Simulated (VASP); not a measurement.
# The (1 0 0) face of Sc3In in VASP, part 2 of 3

How does the (1 0 0) face of Sc3In behave as a surface? The start is a computed cell from the Materials Project.

VASP 6.6.1; PBE; plane waves and PAW (Sc_sv, In).

So far. Step 2 (Surface relaxation): The run ended after 4 ionic steps, 0.006 eV below its first step, once the forces on the free atoms met EDIFFG = -0.03.

**3. Potential and states of the slab**

A static run writes the electrostatic potential without exchange and correlation (LVHAR), which is flat in the vacuum and gives the level to count from. The dipole correction cancels the field that unlike faces would set up across the vacuum.

Input file INCAR:

```
SYSTEM = Sc11In3
PREC = Normal
ENCUT = 300
EDIFF = 1E-06
NELM = 120
ISMEAR = 0
SIGMA = 0.05
LREAL = Auto
ALGO = Fast
GGA = PE
NBANDS = 98
LORBIT = 11
LWAVE = .TRUE.
LCHARG = .TRUE.
IDIPOL = 3
LDIPOL = .TRUE.
DIPOL = 0.5 0.5 0.5
LVHAR = .TRUE.
LVACPOTAV = .TRUE.
LELF = .TRUE.
NEDOS = 1500
```

Input file POSCAR:

```
Sc11In3
1.0
    4.5304088233      0.0000000000      0.0000000000
    0.0000000000      4.5304088233      0.0000000000
    0.0000000000      0.0000000000     28.5912264699
Sc In
11 3
Direct
    0.5000000000      0.0000000000      0.2623182300
    0.0000000000      0.5000000000      0.2623182300
    0.5000000000      0.5000000000      0.3415454900
    0.5000000000      0.0000000000      0.4207727400
    0.0000000000      0.5000000000      0.4207727400
    0.5000000000      0.5000000000      0.5000003225
    0.5000000000      0.0000000000      0.5789332918
    0.0000000000      0.5000000000      0.5789332918
    0.5000000000      0.5000000000      0.6594083488
    0.5000000000      0.0000000000      0.7372081411
    0.0000000000      0.5000000000      0.7372081411
    0.0000000000      0.0000000000      0.3415454900
    0.0000000000      0.0000000000      0.5000006999
    0.0000000000      0.0000000000      0.6591401595
```

Input file KPOINTS:

```
Automatic mesh
0
Gamma
4 4 1
0 0 0
```

PAW data sets: Sc_sv and In (PBE family, release 64).

Command:

```
$ mpirun -np 4 vasp_std
```

The log of the run:

```text
[banner, memory and clock lines left out]
running    4 mpi-ranks, on    1 nodes
 distrk:  each k-point on    4 cores,    1 groups
 distr:  one band on    1 cores,    4 groups

 POSCAR found type information on POSCAR ScIn
 POSCAR found :  2 types and      14 ions
 LDA part: xc-table for (Slater+PW92), standard interpolation
|                                                                             |
|           W    W    AA    RRRRR   N    N  II  N    N   GGGG   !!!           |
|           W    W   A  A   R    R  NN   N  II  NN   N  G    G  !!!           |
|           W    W  A    A  R    R  N N  N  II  N N  N  G       !!!           |
|           W WW W  AAAAAA  RRRRR   N  N N  II  N  N N  G  GGG   !            |
|           WW  WW  A    A  R   R   N   NN  II  N   NN  G    G                |
|           W    W  A    A  R    R  N    N  II  N    N   GGGG   !!!           |
|                                                                             |
|     The number of bands has been changed from the values supplied in        |
|     The orbitals not found in the WAVECAR file will be initialized with     |
|     random numbers, which is usually adequate. For correlated               |
|     calculations, however, you should redo the groundstate calculation.     |
|     I found NBANDS = 98. Now, NBANDS = 100.                                 |
|                                                                             |

 POSCAR, INCAR and KPOINTS ok, starting setup
 FFT: planning ... GRIDC
 FFT: planning ... GRID_SOFT
 FFT: planning ... GRID
 WAVECAR not read
 entering main loop
       N       E                     dE             d eps       ncg     rms          rms(c)
DAV:   1     0.186875381922E+04    0.18688E+04   -0.47859E+04  1528   0.786E+02
DAV:   2     0.332760189927E+02   -0.18355E+04   -0.17938E+04  1408   0.469E+02
DAV:   3    -0.826821023110E+02   -0.11596E+03   -0.10928E+03  2064   0.153E+02
DAV:   4    -0.891561811242E+02   -0.64741E+01   -0.62229E+01  1976   0.305E+01
DAV:   5    -0.894070012843E+02   -0.25082E+00   -0.24804E+00  2016   0.586E+00    0.204E+01
RMM:   6    -0.141183258364E+03   -0.51776E+02   -0.86174E+01  1754   0.291E+01    0.310E+01
RMM:   7    -0.832158040113E+02    0.57967E+02   -0.15956E+01  1341   0.187E+01    0.125E+01
RMM:   8    -0.104626142593E+03   -0.21410E+02   -0.13311E+01  1804   0.999E+00    0.245E+01
RMM:   9    -0.827387755122E+02    0.21887E+02   -0.32787E+00  1661   0.538E+00    0.128E+01
RMM:  10    -0.769274284777E+02    0.58113E+01   -0.10675E+00  1537   0.414E+00    0.642E+00
RMM:  11    -0.763589623245E+02    0.56847E+00   -0.10048E+00  1721   0.275E+00    0.448E+00
RMM:  12    -0.761272309328E+02    0.23173E+00   -0.77774E-01  1765   0.255E+00    0.312E+00
RMM:  13    -0.761814949726E+02   -0.54264E-01   -0.44717E-01  1774   0.214E+00    0.322E+00
RMM:  14    -0.765083547023E+02   -0.32686E+00   -0.35187E-01  1803   0.174E+00    0.515E+00
RMM:  15    -0.760927327557E+02    0.41562E+00   -0.87902E-02  1724   0.118E+00    0.304E+00
RMM:  16    -0.760106418170E+02    0.82091E-01   -0.61180E-02  1792   0.746E-01    0.199E+00
RMM:  17    -0.760249501401E+02   -0.14308E-01   -0.34325E-02  1811   0.558E-01    0.241E+00
RMM:  18    -0.759821916387E+02    0.42759E-01   -0.10799E-02  1756   0.451E-01    0.169E+00
RMM:  19    -0.759550096204E+02    0.27182E-01   -0.10411E-02  1729   0.365E-01    0.733E-01
RMM:  20    -0.759538843932E+02    0.11252E-02   -0.52907E-03  1782   0.234E-01    0.645E-01
RMM:  21    -0.759503828543E+02    0.35015E-02   -0.13010E-03  1759   0.163E-01    0.170E-01
RMM:  22    -0.759501584555E+02    0.22440E-03   -0.21700E-03  1817   0.134E-01    0.123E-01
RMM:  23    -0.759499895510E+02    0.16890E-03   -0.60334E-04  1850   0.637E-02    0.127E-01
RMM:  24    -0.759498283790E+02    0.16117E-03   -0.22744E-04  1748   0.433E-02    0.579E-02
RMM:  25    -0.759498630465E+02   -0.34667E-04   -0.15842E-04  1711   0.354E-02    0.508E-02
RMM:  26    -0.759499351552E+02   -0.72109E-04   -0.65800E-05  1645   0.216E-02    0.220E-02
RMM:  27    -0.759500148347E+02   -0.79680E-04   -0.27803E-05  1512   0.140E-02    0.256E-02
RMM:  28    -0.759501245785E+02   -0.10974E-03   -0.16607E-05  1408   0.110E-02    0.772E-03
RMM:  29    -0.759502357809E+02   -0.11120E-03   -0.13050E-05  1357   0.930E-03    0.107E-02
RMM:  30    -0.759502889354E+02   -0.53154E-04   -0.32545E-06  1240   0.605E-03    0.492E-03
RMM:  31    -0.759503431107E+02   -0.54175E-04   -0.29901E-06  1202   0.499E-03    0.134E-03
RMM:  32    -0.759503587010E+02   -0.15590E-04   -0.11543E-06  1141   0.406E-03    0.130E-03
RMM:  33    -0.759503632812E+02   -0.45801E-05   -0.40751E-07  1085   0.268E-03    0.231E-03
RMM:  34    -0.759503647882E+02   -0.15071E-05   -0.21129E-07  1055   0.205E-03    0.225E-03
RMM:  35    -0.759503654619E+02   -0.67367E-06   -0.14539E-07  1023   0.169E-03
|                                                                             |
|           W    W    AA    RRRRR   N    N  II  N    N   GGGG   !!!           |
|           W    W   A  A   R    R  NN   N  II  NN   N  G    G  !!!           |
|           W    W  A    A  R    R  N N  N  II  N N  N  G       !!!           |
|           W WW W  AAAAAA  RRRRR   N  N N  II  N  N N  G  GGG   !            |
|           WW  WW  A    A  R   R   N   NN  II  N   NN  G    G                |
|           W    W  A    A  R    R  N    N  II  N    N   GGGG   !!!           |
|                                                                             |
|     Did not find any points to average over, which means that no vacuum     |
|     field-free region was found. Please increase the size of  your cell     |
|     in the dimension of the dipole correction to obtain accurate            |
|     workfunction values.                                                    |
|                                                                             |

   1 F= -.75950365E+02 E0= -.75917652E+02  d E =-.654259E-01
 writing wavefunctions
```

Wall time 35 s (4 MPI ranks of Intel Xeon 6975P-C (Granite Rapids), shared host); peak memory 0.65 GiB.

Parts of OUTCAR (step 3):

```text
 Subroutine GETGRP returns: Found  8 space group operations
 (whereof  8 operations were pure point group operations)

The static configuration has the point symmetry C_4v.

 Found      6 irreducible k-points:

   k-points           NKPTS =      6   k-points in BZ     NKDIM =      6   number of bands    NBANDS=    100

   NELECT =     130.0000    total number of electrons

 dipolmoment           0.000000      0.000000     -0.000318 electrons x Angstroem

 E-fermi :   1.1341

 k-point     1 :       0.0000    0.0000    0.0000
  band No.  band energies     occupation
    ...
     65       0.9374      2.00000
     66       0.9758      1.99999
     67       0.9758      1.99999
     68       1.0347      1.99506
     69       1.1178      1.35383
     70       1.2309      0.00619
     71       1.2468      0.00143
     72       1.2632      0.00026
     73       1.7033      0.00000
     74       1.7033      0.00000
    ...

 k-point     2 :       0.2500    0.0000    0.0000
  band No.  band energies     occupation
    ...
     62       0.8173      2.00000
     63       1.0035      1.99978
     64       1.0540      1.97647
     65       1.1493      0.66680
     66       1.1506      0.63994
     67       1.1879      0.12771
     68       1.3415      0.00000
     69       1.3958      0.00000
     70       1.4088      0.00000
     71       1.4132      0.00000
    ...

  Total       -3.2690476     -3.2690476     -0.8144517      0.0000000      0.0000000      0.0000000
  in kB       -8.9253295     -8.9253295     -2.2236598      0.0000000      0.0000000      0.0000000
  external PRESSURE =      -6.6914396 kB  Pullay stress =       0.0000000 kB

 POSITION                                       TOTAL-FORCE (eV/Angst)
 -----------------------------------------------------------------------------------
      2.26520      0.00000      7.50000        -0.000000     -0.000000      0.101594
      0.00000      2.26520      7.50000         0.000000      0.000000      0.101594
      2.26520      2.26520      9.76520         0.000000     -0.000000     -0.208091
      2.26520      0.00000     12.03041         0.000000     -0.000000      0.062237
      0.00000      2.26520     12.03041         0.000000      0.000000      0.062237
      2.26520      2.26520     14.29562         0.000000      0.000000     -0.022701
      2.26520      0.00000     16.55241        -0.000000      0.000000      0.020598
      0.00000      2.26520     16.55241         0.000000     -0.000000      0.020598
      2.26520      2.26520     18.85329         0.000000      0.000000     -0.000940
      2.26520      0.00000     21.07768         0.000000      0.000000     -0.010667
      0.00000      2.26520     21.07768         0.000000      0.000000     -0.010667
      0.00000      0.00000      9.76520         0.000000      0.000000     -0.144784
      0.00000      0.00000     14.29563         0.000000      0.000000     -0.001477
      0.00000      0.00000     18.84563         0.000000      0.000000      0.030470
 -----------------------------------------------------------------------------------
    total drift:                               -0.000000      0.000000      0.006572

  FREE ENERGIE OF THE ION-ELECTRON SYSTEM (eV)
  ---------------------------------------------------
  free  energy   TOTEN  =       -75.9503654619 eV

  energy  without entropy=      -75.8849395228  energy(sigma->0) =      -75.91765249

 vacuum level on the upper side and lower side of the slab         4.488         4.490

[... 7 parts as in an earlier step ...]

[... 5 further parts left out ...]
```

The DOS at the Fermi level is high for the number of transition-metal atoms. It is one value on this mesh and may be a narrow spike; if it stands, a magnetic instability is possible, which a run without spin can't show.

Numbers from this step:

- electronic cycles: 35
- energy at zero smearing: -75.9177 eV
- DOS at the Fermi level: 43.78 states/eV/cell
- dipole moment: 0, 0, -3.18e-4 e·Å
- vacuum levels: 4.506, 4.508 eV
- work functions of the upper and lower face: 3.372, 3.374 eV

The density of states has structure finer than the step of the table below, so its rows give means over 1 eV, whole bins alone (the curve runs from -12.0 to 6.39 eV). Peaks (eV: height): total 0.0: 51.1, 1.8: 43.0, 2.3: 36.5, 2.6: 43.4; Sc s -3.5: 1.59, -2.7: 2.36, -2.6: 1.68, -2.0: 1.31; Sc p -1.1: 1.44, 0.0: 2.14, 0.2: 1.48, 0.7: 1.05; Sc d 0.0: 29.7, 0.2: 18.2, 1.8: 31.5, 2.5: 35.0; In s -6.2: 3.55, -5.9: 5.30, -5.6: 6.72, -5.3: 3.42.

Means over bins of 0.079 eV. The density of states by energy, zero at the Fermi level; means over each step; values in states/eV/cell:

| energy (eV) | total | Sc s | Sc p | Sc d | In s | In p |
| --- | --- | --- | --- | --- | --- | --- |
| -8 | 0 | 0 | 0 | 0 | 0 | 0 |
| -7 | 0.743 | 0.0929 | 0.0105 | 0.00533 | 0.351 | 0.00627 |
| -6 | 3.56 | 0.245 | 0.127 | 0.0736 | 1.93 | 0.0362 |
| -5 | 1.69 | 0.0224 | 0.0603 | 0.116 | 1.07 | 0.00394 |
| -4 | 1.21 | 0.251 | 0.0433 | 0.0458 | 0.00163 | 0.233 |
| -3 | 5.72 | 0.901 | 0.250 | 0.567 | 0.252 | 0.904 |
| -2 | 6.56 | 0.625 | 0.348 | 1.19 | 0.0892 | 1.36 |
| -1 | 13.1 | 0.453 | 0.702 | 4.53 | 0.00903 | 1.97 |
| 0 | 24.2 | 0.426 | 0.912 | 13.2 | 0.0157 | 0.495 |
| 1 | 17.8 | 0.126 | 0.546 | 11.8 | 0.0178 | 0.340 |
| 2 | 27.5 | 0.261 | 0.561 | 20.5 | 0.0402 | 0.167 |
| 3 | 9.74 | 0.0605 | 0.196 | 7.74 | 0.0310 | 0.0411 |
| 4 | 0.125 | 0.0154 | 0.00226 | 0.0564 | 0.0211 | 5.3e-4 |
| 5 | 0 | 0 | 0 | 0 | 0 | 0 |

The planar average of the electrostatic potential oscillates, so the rows of the table below give means over windows of 2.27 Å about each position, cut where the curve ends. Its maxima inside the range that stand out by 2 % of the span (Å: eV): 8.6: -0.926, 10.9: -1.17, 13.2: -1.17, 15.4: -1.20, 17.7: -0.97, 20.0: -1.16. Its minima: 7.5: -7.45, 9.8: -8.14, 12.0: -7.36, 14.3: -8.20, 16.6: -7.37, 18.8: -8.14, 21.1: -7.42.

Zero at the Fermi level. Table of planar average of the electrostatic potential by height; means over each step:

| height (Å) | planar average of the electrostatic potential (eV) |
| --- | --- |
| 1.14 | 3.38 |
| 3.41 | 3.36 |
| 5.68 | 1.69 |
| 7.95 | -4.35 |
| 10.22 | -4.83 |
| 12.49 | -4.39 |
| 14.76 | -4.89 |
| 17.03 | -4.31 |
| 19.30 | -4.84 |
| 21.57 | -3.56 |
| 23.84 | 3.09 |
| 26.11 | 3.37 |
| 28.38 | 3.37 |

Density of states in the PAW spheres, an atom over height of the layer and energy from the Fermi level.

Ten even steps from '_' (0.00 states/eV) to '@' (1.86 states/eV), each cell a mean:
```
@@::##--##..==@@
@@++##++##..%%@@
==::--::--..--==
::--------==--::
::----==----::::
..::......::....
..::..::..--....
__..__..__::____
__....::..::..__
__..______..____
__________..____
________________
________________
________________
__..__..__::____
__::__::__++____
__::__..__--____
__..__..__::____
__________..____
________________
________________
________________
```
Columns: height of the layer (Å) from 7.5 to 21.1 (not evenly spaced); rows upwards: energy from the Fermi level (eV) from -7.9 to 0.5.

Force by atom:

| atom | x (eV/Å) | y (eV/Å) | z (eV/Å) | size |
| --- | --- | --- | --- | --- |
| Sc1 | 0.000 | 0.000 | 0.102 | 0.102 |
| Sc2 | 0.000 | 0.000 | 0.102 | 0.102 |
| Sc3 | 0.000 | 0.000 | -0.208 | 0.208 |
| Sc4 | 0.000 | 0.000 | 0.062 | 0.062 |
| Sc5 | 0.000 | 0.000 | 0.062 | 0.062 |
| Sc6 | 0.000 | 0.000 | -0.023 | 0.023 |
| Sc7 | 0.000 | 0.000 | 0.021 | 0.021 |
| Sc8 | 0.000 | 0.000 | 0.021 | 0.021 |
| Sc9 | 0.000 | 0.000 | -0.001 | 0.001 |
| Sc10 | 0.000 | 0.000 | -0.011 | 0.011 |
| Sc11 | 0.000 | 0.000 | -0.011 | 0.011 |
| In12 | 0.000 | 0.000 | -0.145 | 0.145 |
| In13 | 0.000 | 0.000 | -0.001 | 0.001 |
| In14 | 0.000 | 0.000 | 0.030 | 0.030 |

ELF in the ca plane at fractional y = 0.000, with atoms of Sc and In within 0.2 Å of it. It is the smooth field of the valence electrons, not physical close to the nuclei.

Ten even steps from '0' (0.00) to '9' (0.85), each cell a mean:
```
00001001357899986567877788765567887788865567
00001001246898753357888888643357888888753346
00000000124664311136888887311125788887521113
00000000012211255412577763135421477764124531
00000012000001589841356641379861256652168973
00000000100002799961145520589982135531289985
00000000000001699951255531489972145541279984
00011210011111367622467652257641367763146752
00003000123442122124788875212113678876311212
00014000236787532247888888532246888888642235
00001001257899875567887888754467887788765457
00000101357999986567876788765568876678865567
```
Columns run along c (16.0 Å, from fractional 0.06 to 0.62 of the cell), rows up along a (4.5 Å). Atoms in or near the plane, at fractional coordinates: Sc at (0.26, 0.50), Sc at (0.42, 0.50), Sc at (0.58, 0.50), In at (0.34, 0.00), In at (0.50, 0.00).

Valence density in the ca plane at fractional y = 0.000, with atoms of Sc and In within 0.2 Å of it. It is the smooth field of the valence electrons, not physical close to the nuclei.

Ten steps, logarithmic in the rise over the least value, from '0' (-0.1 e/Å³) to '9' (9.1 e/Å³), each cell a mean:
```
11111111111112222222220122222222221122222222
11111111111112222222222222222222222222222222
11111111111112222222222222222222222222222222
11111111111112345432222222245542222222234543
11111111111112578753222222368863222222357875
11111111111113699963222222489974222222369986
11111111111112689863222222479974222222368985
11111111111112467642222222357653222222246764
11111111111112233322222222233332222222223332
11111111111112222222222222222222222222222222
11111111111112222222221222222222222122222222
11111111111112222222210022222222220012222222
```
Columns run along c (16.0 Å, from fractional 0.06 to 0.62 of the cell), rows up along a (4.5 Å). Atoms in or near the plane, at fractional coordinates: Sc at (0.26, 0.50), Sc at (0.42, 0.50), Sc at (0.58, 0.50), In at (0.34, 0.00), In at (0.50, 0.00).

Electrostatic potential energy in the ca plane at fractional y = 0.000, with atoms of Sc and In within 0.2 Å of it. With pseudopotentials it is smooth inside the atoms' cores, unlike the true potential.

Ten even steps from '0' (-31 eV) to '9' (5 eV), each cell a mean:
```
99999999999999999997300015899998510003799999
99999999999999999998521147999999731125899999
99999999999999887889865578887788875568988788
99999999999998654578999998764467899999865457
99999999999987421247999998631136899998742124
99999999999986300036899998510025899998630003
99999999999986310137899998520025899998631014
99999999999987532358999998743347899999853236
99999999999998866788887789876678987788876678
99999999999999988898643358998899853346898889
99999999999999999997410026999998520014899999
99999999999999999996200014899998400002799999
```
Columns run along c (16.0 Å, from fractional 0.06 to 0.62 of the cell; values clipped at the 3rd and 97th percentile), rows up along a (4.5 Å). Atoms in or near the plane, at fractional coordinates: Sc at (0.26, 0.50), Sc at (0.42, 0.50), Sc at (0.58, 0.50), In at (0.34, 0.00), In at (0.50, 0.00).

The density of states holds every band computed, so its fall toward the upper end of the range is no gap.

The map of layer states is cut here 0.5 eV above the Fermi level, so it leaves out the states above that.

The vacuum level lies 3.37 eV above the Fermi level at the upper face; both faces agree, as the slab has next to no dipole.

The program found no field-free point at its default tolerance, and its printed vacuum level lies off the flat part of the planar average, by -0.02 eV at the upper face; the levels here are read from the flat part.

On this mesh the fine structure of the density of states is sampling noise, and high empty states may be cut by the number of bands.

(Part 2 of 3 ends here.)

[Lines on the potential files, build, host, timing and source positions are cut from VASP's logs without a mark.]

[Logs are printed without paths, hosts, clocks, repeated set-up lines and the standing remarks that a program may print on its own settings, such as how far it seeks lower states.]

[Hosts, paths, dates, database ids (printed as entryN), source tags and the programs' standing remarks are cut or masked in the printed files.]

[In band tables of VASP the shares of atoms and orbitals are scaled to a sum of 1 inside the atoms' spheres.]

[Runs that stopped without an error message from VASP are left out.]
